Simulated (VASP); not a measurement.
Energy against volume of Cu3Au (L1_2). Method: PW91 GGA, VASP's PBE PAW potentials (set 64) (plane waves; VASP).

| V (Å³/atom) | E (eV/atom) |
|---|---|
| 12.753 | -3.62597 |
| 13.160 | -3.64641 |
| 13.567 | -3.65375 |
| 13.974 | -3.65018 |
| 14.381 | -3.63756 |

**Question.** Fit a third-order Birch-Murnaghan equation of state.

**Answer.** 
The volume per atom is 13.63 Å³/atom and the bulk modulus is 139 GPa. The pressure derivative of the bulk modulus comes out as 5.19. The lattice constant a is 7.165 bohr.

Measured: a 3.750 Å (computed value off by +1.1 %), as given by Niraj K. Nepal et al., Physical Review B (2019), arXiv:1905.09348. The calculation is for a static lattice, while the measured a holds thermal and zero-point effects, which are part of the difference.

The compound is Cu3Au in the L1_2 structure. It was relaxed first.
